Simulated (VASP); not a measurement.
# NiPt (P4/mmm) in VASP: notebook

NiPt is run at these levels: PBEsol; tasks: single point.

Everything below comes from runs of VASP 6.6.1. Logs are shortened: lines on timing, memory, paths and dates and some standing lists are left out, and cuts for length are marked.

**1. The cell of the first run**

Symmetry: P4/mmm, No. 123, tetragonal system. The conventional cell has a = 2.710 Å, b = 2.710 Å, c = 3.578 Å, α = 90.00°, β = 90.00°, γ = 90.00°. Within 3.6 Å of Ni (site symmetry 4/mmm) lie 8 Pt at 2.62 Å and 6 Ni at 2.71 to 3.58 Å. Pt (site symmetry 4/mmm) has 8 Ni at 2.62 Å and 6 Pt at 2.71 to 3.58 Å within 3.6 Å.

**2. Single point, PBEsol, collinear spin, ferromagnetic start**

File INCAR:

```
SYSTEM = NiPt
PREC = Accurate
ENCUT = 520
EDIFF = 1E-6
ISMEAR = -1
SIGMA = 0.1
LREAL = .FALSE.
LASPH = .TRUE.
NELM = 150
ALGO = Normal
ISIF = 2
LWAVE = .FALSE.
LCHARG = .FALSE.
ISPIN = 2
MAGMOM = 0.99 0.47
LORBIT = 11
NUPDOWN = 1.3
LMAXMIX = 4
GGA = PS
NBANDS = 21
```

File KPOINTS:

```
Automatic mesh
0
G
  12 12 9
  0 0 0
```

File POSCAR:

```
NiPt
1.0
    2.7099400000      0.0000000000      0.0000000000
    0.0000000000      2.7099400000      0.0000000000
    0.0000000000      0.0000000000      3.5783200000
Ni Pt
1 1
Direct
    0.5000000000      0.5000000000      0.5000000000
    0.0000000000      0.0000000000      0.0000000000
```

Potentials or basis: VASP PAW PBE potentials, release 64 (Ni, Pt).

The run is started by

```bash
$ cat potpaw_PBE.64/Ni/POTCAR potpaw_PBE.64/Pt/POTCAR > POTCAR
$ mpirun -np 1 vasp_std > vasp.out
```

OUTCAR:

```text
SYSTEM = NiPt
   PREC = Accurate
   ENCUT = 520
   EDIFF = 1E-6
   ISMEAR = -1
   LREAL = .FALSE.
   LASPH = .TRUE.
   NELM = 150
   ISIF = 2
   ISPIN = 2
   LORBIT = 11
   NUPDOWN = 1.3
   GGA = PS

 ion  position               nearest neighbor table
   1  0.500  0.500  0.500-   2 2.62   2 2.62   2 2.62   2 2.62   2 2.62   2 2.62   2 2.62   2 2.62

   2  0.000  0.000  0.000-   1 2.62   1 2.62   1 2.62   1 2.62   1 2.62   1 2.62   1 2.62   1 2.62

  LATTYP: Found a simple tetragonal cell.
 ALAT       =     2.7099400000
 C/A-ratio  =     1.3204425190

  Lattice vectors:

 A1 = (   2.7099400000,   0.0000000000,   0.0000000000)
 A2 = (   0.0000000000,   2.7099400000,   0.0000000000)
 A3 = (   0.0000000000,   0.0000000000,   3.5783200000)

Analysis of symmetry for initial positions (statically):
=====================================================================
 Subroutine PRICEL returns:
 Original cell was already a primitive cell.

 Routine SETGRP: Setting up the symmetry group for a
 simple tetragonal supercell.

 Subroutine GETGRP returns: Found 16 space group operations
 (whereof 16 operations were pure point group operations)
 out of a pool of 16 trial point group operations.

The static configuration has the point symmetry D_4h.

Analysis of symmetry for dynamics (positions and initial velocities):
=====================================================================
 Subroutine PRICEL returns:
 Original cell was already a primitive cell.

 Routine SETGRP: Setting up the symmetry group for a
 simple tetragonal supercell.

 Subroutine GETGRP returns: Found 16 space group operations
 (whereof 16 operations were pure point group operations)
 out of a pool of 16 trial point group operations.

The dynamic configuration has the point symmetry D_4h.

Analysis of structural, dynamic, and magnetic symmetry:
=====================================================================
 Subroutine PRICEL returns:
 Original cell was already a primitive cell.

 Routine SETGRP: Setting up the symmetry group for a
 simple tetragonal supercell.

 Subroutine GETGRP returns: Found 16 space group operations
 (whereof 16 operations were pure point group operations)
 out of a pool of 16 trial point group operations.

The overall configuration has the point symmetry D_4h.

 Subroutine INISYM returns: Found 16 space group operations
 (whereof 16 operations are pure point group operations),
 and found     1 'primitive' translations

[... 115 lines left out ...]
  volume/ion in A,a.u.               =      13.14        88.67
  Fermi-wavevector in a.u.,A,eV,Ry     =   1.494693  2.824560 30.396871  2.234107
  Thomas-Fermi vector in A             =   2.606933
   LORBIT       =     11    0 simple, 1 ext, 2 COOP (PROOUT), +10 PAW based schemes
   GGA     = PS    functional components
   LHFCALC =     F    Hartree Fock is set to
   AEXX    =    0.0000 exact exchange contribution
   IVDW    =     0    specifies the selected vdW correction
   LEPSILON=     F    determine dielectric tensor
   LRPA    =     F    only Hartree local field effects (RPA)
 spin polarized calculation
  energy-cutoff  :      520.00
  volume of cell :       26.28
 maximum number of plane-waves:       718
   NGX = 11   NGY = 11   NGZ = 13

 number of electron      20.0000010 magnetization       1.2999467

 Free energy of the ion-electron system (eV)
  ---------------------------------------------------
  ext. energy  EPLUGINS =         0.00000000
  ---------------------------------------------------
  free energy    TOTEN  =       -13.29770094 eV

  energy without entropy =      -13.21218725  energy(sigma->0) =      -13.25494410

 E-fermi :  10.0618     XC(G=0): -13.4657

 val. band max:       10.2967245401   @ k =   0.4167   0.4167   0.0000
 cond. band min:      10.0649916360   @ k =   0.3333   0.1667   0.3333
 fundamental gap:     -0.2317329041
 Fermi energy:        10.3023247883

 spin component 1

 k-point     1 :       0.0000    0.0000    0.0000
  band No.  band energies     occupation
      1       0.3572      1.00000
      2       3.9793      1.00000
      3       4.0273      1.00000
      4       6.9268      1.00000
      5       6.9268      1.00000
      6       7.7195      1.00000
[... 565 lines left out ...]
     20      32.1094      0.00000
     21      34.2695      0.00000

 [... further k-points ...]

 spin component 2

 k-point     1 :       0.0000    0.0000    0.0000
  band No.  band energies     occupation
      1       0.4218      1.00000
      2       4.2654      1.00000
      3       4.2680      1.00000
      4       7.5271      1.00000
      5       7.5271      1.00000
      6       8.4641      1.00000
[... 565 lines left out ...]
     20      32.2804      0.00000
     21      34.4018      0.00000

 [... further k-points ...]

------------------------ aborting loop because EDIFF is reached ----------------------------------------

  FORCE on cell =-STRESS in cart. coord.  units (eV):
  Direction    XX          YY          ZZ          XY          YZ          ZX
  --------------------------------------------------------------------------------------
  -------------------------------------------------------------------------------------
  Total       -0.8074056     -0.8074056     -0.6415941      0.0000000      0.0000000     -0.0000000
  in kB      -49.2270504    -49.2270504    -39.1176205      0.0000000      0.0000000     -0.0000000
  external PRESSURE =     -45.8572404 kB  Pullay stress =       0.0000000 kB

 VOLUME and BASIS-vectors are now :
 -----------------------------------------------------------------------------
  energy-cutoff  :      520.00
  volume of cell :       26.28
      direct lattice vectors                 reciprocal lattice vectors
     2.709940000  0.000000000  0.000000000     0.369011860  0.000000000  0.000000000
     0.000000000  2.709940000  0.000000000     0.000000000  0.369011860  0.000000000
     0.000000000  0.000000000  3.578320000     0.000000000  0.000000000  0.279460753

 POSITION                                       TOTAL-FORCE (eV/Angst)
 -----------------------------------------------------------------------------------
      1.35497      1.35497      1.78916         0.000000      0.000000      0.000000
      0.00000      0.00000      0.00000         0.000000      0.000000      0.000000
 -----------------------------------------------------------------------------------
    total drift:                               -0.000000      0.000000      0.000000

  FREE ENERGIE OF THE ION-ELECTRON SYSTEM (eV)
  ---------------------------------------------------
  free  energy   TOTEN  =       -13.2977009445 eV

  energy  without entropy=      -13.2121872517  energy(sigma->0) =      -13.25494410

 total charge

# of ion       s       p       d       tot
------------------------------------------
    1        0.445   0.471   8.293   9.209
    2        0.696   0.643   8.038   9.376
--------------------------------------------------
tot          1.141   1.113  16.331  18.585

 magnetization (x)

# of ion       s       p       d       tot
------------------------------------------
    1        0.002  -0.006   0.876   0.872
    2       -0.001  -0.012   0.442   0.428
--------------------------------------------------
tot          0.001  -0.018   1.318   1.301
```

OSZICAR:

```text
N       E                     dE             d eps       ncg     rms          rms(c)
DAV:   1     0.106989168631E+03    0.10699E+03   -0.90325E+03 12368   0.111E+03
DAV:   2    -0.994521745273E+01   -0.11693E+03   -0.10715E+03 12270   0.242E+02
DAV:   3    -0.148712786748E+02   -0.49261E+01   -0.47949E+01 13578   0.529E+01
DAV:   4    -0.149330158259E+02   -0.61737E-01   -0.61694E-01 13532   0.535E+00
DAV:   5    -0.149345094481E+02   -0.14936E-02   -0.14936E-02 13974   0.898E-01    0.174E+01
DAV:   6    -0.165703581635E+02   -0.16358E+01   -0.13030E+01 13498   0.792E+01    0.207E+01
DAV:   7    -0.133554907285E+02    0.32149E+01   -0.55672E+00 14937   0.672E+01    0.649E+00
DAV:   8    -0.133161972511E+02    0.39293E-01   -0.23712E-01 15378   0.543E+00    0.253E+00
DAV:   9    -0.132995028717E+02    0.16694E-01   -0.22579E-02 17935   0.286E+00    0.101E+00
DAV:  10    -0.132979134393E+02    0.15894E-02   -0.29620E-03 14031   0.642E-01    0.252E-01
DAV:  11    -0.132977510246E+02    0.16241E-03   -0.30752E-04 16647   0.300E-01    0.132E-01
DAV:  12    -0.132977069999E+02    0.44025E-04   -0.11179E-04 16846   0.219E-01    0.603E-02
DAV:  13    -0.132977016780E+02    0.53220E-05   -0.83966E-06 15973   0.379E-02    0.197E-02
DAV:  14    -0.132977009445E+02    0.73344E-06   -0.10075E-06  8174   0.201E-02
   1 F= -.13297701E+02 E0= -.13254944E+02  d E =-.855137E-01  mag=     1.3000
```

stdout:

```text
POSCAR found type information on POSCAR NiPt
 POSCAR found :  2 types and       2 ions
 scaLAPACK will be used
 -----------------------------------------------------------------------------
|                                                                             |
|                                                                             |
|     You enforced a specific xc type in the INCAR file but a different       |
|     I HOPE YOU KNOW WHAT YOU ARE DOING!                                     |
|                                                                             |
 -----------------------------------------------------------------------------

 LDA part: xc-table for (Slater+PW92), standard interpolation
 POSCAR, INCAR and KPOINTS ok, starting setup
 FFT: planning ... GRIDC
 FFT: planning ... GRID_SOFT
 FFT: planning ... GRID
 WAVECAR not read
 entering main loop
```

It took 58 s on 1 thread of Intel Xeon 6975P-C (Granite Rapids), shared host; peak memory 0.23 GiB.

Results:

```
Free energy                                           : -13.2977 eV
Pressure                                              : -4.6 GPa
Net moment                                            : 1.30 μB per cell
Site moments                                          : Ni +0.87; Pt +0.43 μB
Valence electrons inside the program's atomic spheres : Ni 9.21; Pt 9.38
```

Caveat: the cell stands under tension; the PAW data sets were made with another functional, which shifts forces and pressure a little; spin-orbit coupling is left out, which moves the levels of the heavy elements; the total moment is fixed, so each spin has its own Fermi level and the state may be an excited one.

**3. Single point, PBEsol, collinear spin, ferromagnetic start**

File INCAR:

```
  PREC = Accurate
  ENCUT = 520
  EDIFF = 1E-6
  ISMEAR = -1
  SIGMA = 0.1
  LREAL = F
  LASPH = T
  NELM = 150
  ALGO = Normal
  ISIF = 2
  LWAVE = F
  LCHARG = F
  ISPIN = 2
  MAGMOM = 1.27 0.68
  LORBIT = 11
  NUPDOWN = 1.8
  LMAXMIX = 4
  GGA = PS
  NBANDS = 21
```

File KPOINTS:

```
regular mesh
0
Gamma
  12 12 9
```

POSCAR is that of step 2.

Potentials or basis: VASP PAW PBE potentials, release 64 (Ni, Pt).

The run is started by

```bash
$ cat potpaw_PBE.64/Ni/POTCAR potpaw_PBE.64/Pt/POTCAR > POTCAR
$ mpirun -np 1 vasp_std > vasp.out
```

Wall time 55 s (1 thread of Intel Xeon 6975P-C (Granite Rapids), shared host); peak memory 0.23 GiB.

The run converged. Its results:

| Item | Value |
| --- | --- |
| Free energy | -13.1449 eV |
| Pressure | -2.3 GPa |
| Net moment | 1.80 μB per cell |
| Site moments | Ni +1.13; Pt +0.65 μB |
| Valence electrons inside the program's atomic spheres | Ni 9.19; Pt 9.38 |

Stress tensor (GPa, compression positive):
```
-2.76  0.00  0.00
 0.00 -2.76  0.00
 0.00  0.00 -1.49
```

Caveat: the PAW data sets were made with another functional, which shifts forces and pressure a little; spin-orbit coupling is left out, which moves the levels of the heavy elements; the total moment is fixed, so each spin has its own Fermi level and the state may be an excited one.
